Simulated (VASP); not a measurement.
# Na2Te: the relaxed cell at several levels

Aim: relax Na2Te at several levels and hold each cell against experiment. The levels: PBEsol, LDA, PBE, r2SCAN and PBEsol + D3(BJ). LASPH is on for some levels and off for others; the table marks which. The start is a cell from a database of measured crystal structures.

Main program and level: VASP 6.6.1; PBEsol; plane waves and PAW (Na_pv, Te), in the first sound run; inputs show where later runs differ.

## Step 1: Set-up

Before any relaxation, the start is as follows. It takes space group Fm-3m (No. 225, cubic). Conventional cell: a = 7.300 Å, b = 7.300 Å, c = 7.300 Å, α = 90.00°, β = 90.00°, γ = 90.00°. Nearest to Na lie 4 Te at 3.16 Å. Nearest to Te lie 8 Na at 3.16 Å. Farther neighbours and most contacts between anions are not listed.

Structure file:

```cif
data_structure
_symmetry_space_group_name_H-M 'P 1'
_symmetry_Int_Tables_number 1
_cell_length_a 5.1619
_cell_length_b 5.1619
_cell_length_c 5.1619
_cell_angle_alpha 60.000
_cell_angle_beta 60.000
_cell_angle_gamma 60.000
_cell_volume 97.25
loop_
_atom_site_label
_atom_site_type_symbol
_atom_site_fract_x
_atom_site_fract_y
_atom_site_fract_z
_atom_site_occupancy
Na1 Na 0.25000 0.25000 0.25000 1
Na2 Na 0.75000 0.75000 0.75000 1
Te3 Te 0.00000 0.00000 0.00000 1
```

## Step 2: Relaxation with PBEsol

The start need not lie at this functional's minimum. ISIF = 3 frees volume, shape and positions, and EDIFFG sets the threshold on forces and stress at which the search stops. PBEsol restores the gradient expansion of exchange and is tuned for the cells of solids.

Input file INCAR:

```
SYSTEM = Na2Te
PREC = Accurate
ENCUT = 520
EDIFF = 1E-06
NELM = 100
ISMEAR = -1
SIGMA = 0.05
LREAL = .FALSE.
ALGO = Normal
GGA = PS
NBANDS = 16
LORBIT = 11
LWAVE = .FALSE.
LCHARG = .FALSE.
KPAR = 2
IBRION = 2
NSW = 60
ISIF = 3
EDIFFG = -0.01
```

Input file POSCAR:

```
Na2Te
1.0
    0.0000000000      3.6500000000      3.6500000000
    3.6500000000      0.0000000000      3.6500000000
    3.6500000000      3.6500000000      0.0000000000
Na Te
2 1
Direct
    0.2500000000      0.2500000000      0.2500000000
    0.7500000000      0.7500000000      0.7500000000
    0.0000000000      0.0000000000      0.0000000000
```

Input file KPOINTS:

```
Automatic mesh
0
Gamma
6 6 6
0 0 0
```

PAW data sets: Na_pv and Te (PBE family, release 64).

Started as:

```console
mpirun -np 2 vasp_std
```

Output:

```text
[banner, memory and clock lines left out]
running    2 mpi-ranks, on    1 nodes
 distrk:  each k-point on    1 cores,    2 groups
 distr:  one band on    1 cores,    1 groups

 POSCAR found type information on POSCAR NaTe
 POSCAR found :  2 types and       3 ions
|                                                                             |
|               ----> ADVICE to this user running VASP <----                  |
|                                                                             |
|     You enforced a specific xc type in the INCAR file but a different       |
|     [... a line on the potential file left out ...]
|     I HOPE YOU KNOW WHAT YOU ARE DOING!                                     |
|                                                                             |

 LDA part: xc-table for (Slater+PW92), standard interpolation
 POSCAR, INCAR and KPOINTS ok, starting setup
 FFT: planning ... GRIDC
 FFT: planning ... GRID_SOFT
 FFT: planning ... GRID
 WAVECAR not read
 entering main loop
       N       E                     dE             d eps       ncg     rms          rms(c)
DAV:   1     0.138117869987E+03    0.13812E+03   -0.99876E+03   512   0.116E+03
DAV:   2    -0.164153093376E+01   -0.13976E+03   -0.13773E+03   568   0.313E+02
DAV:   3    -0.925158225764E+01   -0.76101E+01   -0.75956E+01   656   0.799E+01
DAV:   4    -0.937058406309E+01   -0.11900E+00   -0.11898E+00   616   0.107E+01
DAV:   5    -0.937488765810E+01   -0.43036E-02   -0.43035E-02   752   0.185E+00    0.240E+00
DAV:   6    -0.906689601897E+01    0.30799E+00   -0.44312E-01   584   0.360E+00    0.148E+00
DAV:   7    -0.901653016510E+01    0.50366E-01   -0.24014E-01   632   0.206E+00    0.893E-01
DAV:   8    -0.902183276688E+01   -0.53026E-02   -0.14304E-02   512   0.103E+00    0.235E-01
DAV:   9    -0.902135026228E+01    0.48250E-03   -0.10434E-03   632   0.306E-01    0.876E-02
DAV:  10    -0.902163749100E+01   -0.28723E-03   -0.59416E-04   544   0.165E-01    0.369E-02
DAV:  11    -0.902164856105E+01   -0.11070E-04   -0.65234E-05   616   0.702E-02    0.107E-02
DAV:  12    -0.902165237948E+01   -0.38184E-05   -0.92054E-06   544   0.152E-02    0.374E-03
DAV:  13    -0.902165207401E+01    0.30547E-06   -0.66605E-07   520   0.399E-03
   1 F= -.90216521E+01 E0= -.90216521E+01  d E =-.902165E+01
 curvature:   0.00 expect dE= 0.000E+00 dE for cont linesearch  0.000E+00
 trial: gam= 0.00000 g(F)=  0.101E-45 g(S)=  0.243E-02 ort = 0.000E+00 (trialstep = 0.100E+01)
 search vector abs. value=  0.243E-02
 bond charge predicted
       N       E                     dE             d eps       ncg     rms          rms(c)
DAV:   1    -0.903537685557E+01   -0.13724E-01   -0.30820E-01   632   0.851E+00    0.698E-01
DAV:   2    -0.902625053831E+01    0.91263E-02   -0.11030E-02   608   0.139E+00    0.353E-01
DAV:   3    -0.902354850753E+01    0.27020E-02   -0.57033E-03   648   0.900E-01    0.883E-02
DAV:   4    -0.902344656184E+01    0.10195E-03   -0.12329E-04   536   0.133E-01    0.729E-02
DAV:   5    -0.902337733249E+01    0.69229E-04   -0.31736E-05   584   0.650E-02    0.694E-03
DAV:   6    -0.902337566279E+01    0.16697E-05   -0.35385E-06   648   0.229E-02    0.522E-03
DAV:   7    -0.902337576239E+01   -0.99602E-07   -0.22726E-07   376   0.448E-03
   2 F= -.90233758E+01 E0= -.90233758E+01  d E =-.172369E-02
 trial-energy change:   -0.001724  1 .order   -0.001737   -0.002430   -0.001044
 step:   1.8432(harm=  1.7533)  dis= 0.00000  next Energy=    -9.023808 (dE=-0.216E-02)
 bond charge predicted
       N       E                     dE             d eps       ncg     rms          rms(c)
DAV:   1    -0.903231151813E+01   -0.89359E-02   -0.22070E-01   632   0.723E+00    0.590E-01
DAV:   2    -0.902580103123E+01    0.65105E-02   -0.78479E-03   608   0.118E+00    0.298E-01
DAV:   3    -0.902386762108E+01    0.19334E-02   -0.40757E-03   632   0.764E-01    0.746E-02
DAV:   4    -0.902379618289E+01    0.71438E-04   -0.87978E-05   520   0.113E-01    0.621E-02
DAV:   5    -0.902374644557E+01    0.49737E-04   -0.22902E-05   568   0.556E-02    0.565E-03
DAV:   6    -0.902374519965E+01    0.12459E-05   -0.26105E-06   616   0.198E-02    0.464E-03
DAV:   7    -0.902374530633E+01   -0.10668E-06   -0.17354E-07   352   0.395E-03
   3 F= -.90237453E+01 E0= -.90237453E+01  d E =-.209323E-02
 curvature:  -0.86 expect dE=-0.839E-05 dE for cont linesearch -0.839E-05
 trial: gam= 0.00000 g(F)=  0.288E-46 g(S)=  0.971E-05 ort =-0.154E-03 (trialstep = 0.117E+01)
 search vector abs. value=  0.971E-05
 reached required accuracy - stopping structural energy minimisation
```

Elapsed: 30 s, on 2 MPI ranks of AMD EPYC 7R43, shared host; peak memory 0.45 GiB; 59 s of CPU time.

Lines that name or quote the potential files are left out of all logs, and their timing lines are given in words.

From OUTCAR (step 2):

```text
ion  position               nearest neighbor table
   1  0.250  0.250  0.250-   3 3.16   3 3.16   3 3.16   3 3.16
   2  0.750  0.750  0.750-   3 3.16   3 3.16   3 3.16   3 3.16
   3  0.000  0.000  0.000-   2 3.16   2 3.16   2 3.16   1 3.16   1 3.16   1 3.16   2 3.16   1 3.16

  LATTYP: Found a face centered cubic cell.
 ALAT       =     7.3000000000

 Subroutine GETGRP returns: Found 48 space group operations
 (whereof 48 operations were pure point group operations)

The static configuration has the point symmetry O_h .

 Found     16 irreducible k-points:

   k-points           NKPTS =     16   k-points in BZ     NKDIM =     16   number of bands    NBANDS=     16

   dimension x,y,z NGX =    40 NGY =   40 NGZ =   40
   dimension x,y,z NGXF=    80 NGYF=   80 NGZF=   80

   ENCUT  =  520.0 eV  38.22 Ry    6.18 a.u.   9.60  9.60  9.60*2*pi/ulx,y,z

   NELECT =      20.0000    total number of electrons

 k-points in reciprocal lattice and weights: Automatic mesh
   0.00000000  0.00000000  0.00000000       0.005
   0.16666667  0.00000000  0.00000000       0.037
   0.33333333  0.00000000  0.00000000       0.037
   0.50000000  0.00000000  0.00000000       0.019
   0.16666667  0.16666667  0.00000000       0.028
   0.33333333  0.16666667  0.00000000       0.111
   0.50000000  0.16666667  0.00000000       0.111
  -0.33333333  0.16666667  0.00000000       0.111
  -0.16666667  0.16666667  0.00000000       0.056
[...]
-0.33333333  0.33333333  0.16666667       0.111
  -0.33333333  0.50000000  0.16666667       0.056

 average (electrostatic) potential at core
       1 -47.7097       2 -47.7097       3 -91.2806

 E-fermi :   1.8052

 k-point     1 :       0.0000    0.0000    0.0000
  band No.  band energies     occupation
    ...
      6     -22.0278      2.00000
      7      -8.4856      2.00000
      8       0.7380      2.00000
      9       0.7380      2.00000
     10       0.7380      2.00000
     11       2.7484      0.00000
     12       6.4527      0.00000
     13       6.4527      0.00000
     14       6.4527      0.00000
     15       8.2804      0.00000
    ...

 k-point     2 :       0.1667    0.0000    0.0000
  band No.  band energies     occupation
    ...
      6     -22.0293      2.00000
      7      -8.4284      2.00000
      8       0.0482      2.00000
      9       0.6844      2.00000
     10       0.6844      2.00000
     11       3.5031      0.00000
     12       6.2702      0.00000
     13       6.6123      0.00000
     14       6.6123      0.00000
     15       7.7647      0.00000
    ...

 k-point     3 :       0.3333    0.0000    0.0000
  band No.  band energies     occupation
    ...
      6     -22.0332      2.00000
      7      -8.3080      2.00000
      8      -0.7981      2.00000
      9       0.5850      2.00000
     10       0.5850      2.00000
     11       4.1459      0.00000
     12       6.3690      0.00000
     13       6.3690      0.00000
     14       6.4842      0.00000
     15       8.4252      0.00000
    ...

  Total        0.0141880      0.0141880      0.0141880      0.0000000      0.0000000     -0.0000000
  in kB        0.2384629      0.2384629      0.2384629      0.0000000      0.0000000     -0.0000000
  external PRESSURE =       0.2384629 kB  Pullay stress =       0.0000000 kB

  energy-cutoff  :      520.00
  volume of cell :       95.33
      direct lattice vectors                 reciprocal lattice vectors
     0.000000000  3.625718370  3.625718370    -0.137903706  0.137903706  0.137903706
     3.625718370  0.000000000  3.625718370     0.137903706 -0.137903706  0.137903706
     3.625718370  3.625718370  0.000000000     0.137903706  0.137903706 -0.137903706

 POSITION                                       TOTAL-FORCE (eV/Angst)
 -----------------------------------------------------------------------------------
      1.81286      1.81286      1.81286         0.000000     -0.000000      0.000000
      5.43858      5.43858      5.43858        -0.000000     -0.000000     -0.000000
      0.00000      0.00000      0.00000         0.000000      0.000000      0.000000
 -----------------------------------------------------------------------------------
    total drift:                                0.000000     -0.000000      0.000000

  FREE ENERGIE OF THE ION-ELECTRON SYSTEM (eV)
  ---------------------------------------------------
  free  energy   TOTEN  =        -9.0237453063 eV

  energy  without entropy=       -9.0237453062  energy(sigma->0) =       -9.02374531

 reached required accuracy - stopping structural energy minimisation

 total charge
# of ion       s       p       d       tot
------------------------------------------
    1        0.063   5.983   0.000   6.046
    2        0.063   5.983   0.000   6.046
    3        1.337   2.122   0.002   3.461
--------------------------------------------------
tot          1.463  14.089   0.002  15.553

[... 3 further parts left out ...]
```

The gap is read on the k-mesh alone, so it is an upper bound where the band edges lie off the mesh. The PAW data sets were made with PBE, which is usual practice but a small mismatch for other functionals. The run keeps the 48 symmetry operations of its start, so it cannot find a distortion of lower symmetry.

Step by step:

```csv
step,energy less that of the first step (eV),largest force (eV/Å),pressure (GPa),volume (Å³)
1,0.0000,0.0000,-0.37,97.25
2,-0.0017,0.0000,-0.16,96.21
3,-0.0021,0.0000,0.02,95.33
```

```csv
"conventional cell, symmetrised",before,after,change
a (Å),7.300,7.251,-0.7 %
b (Å),7.300,7.251,-0.7 %
c (Å),7.300,7.251,-0.7 %
volume (Å³/atom),32.42,31.78,-2.0 %
```

Final coordinates:

```xyz
3
Lattice="0.0000 3.6257 3.6257 3.6257 0.0000 3.6257 3.6257 3.6257 0.0000" Properties=species:S:1:pos:R:3 pbc="T T T"
Na    1.8129    1.8129    1.8129
Na    5.4386    5.4386    5.4386
Te    0.0000    0.0000    0.0000
```

Numbers from this step:

```
electrons                       : 20
bands                           : 16
irreducible k-points            : 16
symmetry operations             : 48
free energy (TOTEN)             : -9.024 eV
Fermi energy                    : 1.805 eV
pressure                        : 0.02385 GPa
metallic                        : no
valence top at k                : 0, 0, 0
conduction bottom at k          : 0, 0, 0
least direct gap at k           : 0, 0, 0
SCF cycles over all ionic steps : 27
gap on the k-mesh               : 2.010 eV
least direct gap on the k-mesh  : 2.010 eV
```

It ends with forces that vanish by symmetry and a pressure of 0.02 GPa. The volume lies -2.0 % from that of the database's start, which holds the thermal and zero-point expansion of its experiment. The conventional cell has a = 7.251 Å.

[end of part 1 of 3]

[Lines on the potential files, build, host, timing and source positions are cut from VASP's logs without a mark.]

[Logs are printed without paths, hosts, clocks, repeated set-up lines and the standing remarks that a program may print on its own settings, such as how far it seeks lower states.]

[Hosts, paths, dates, database ids (printed as entryN), source tags and the programs' standing remarks are cut or masked in the printed files.]

[A measured line is paired with the nearest computed mode of its activity, which favours agreement.]

[In band tables of VASP the shares of atoms and orbitals are scaled to a sum of 1 inside the atoms' spheres.]
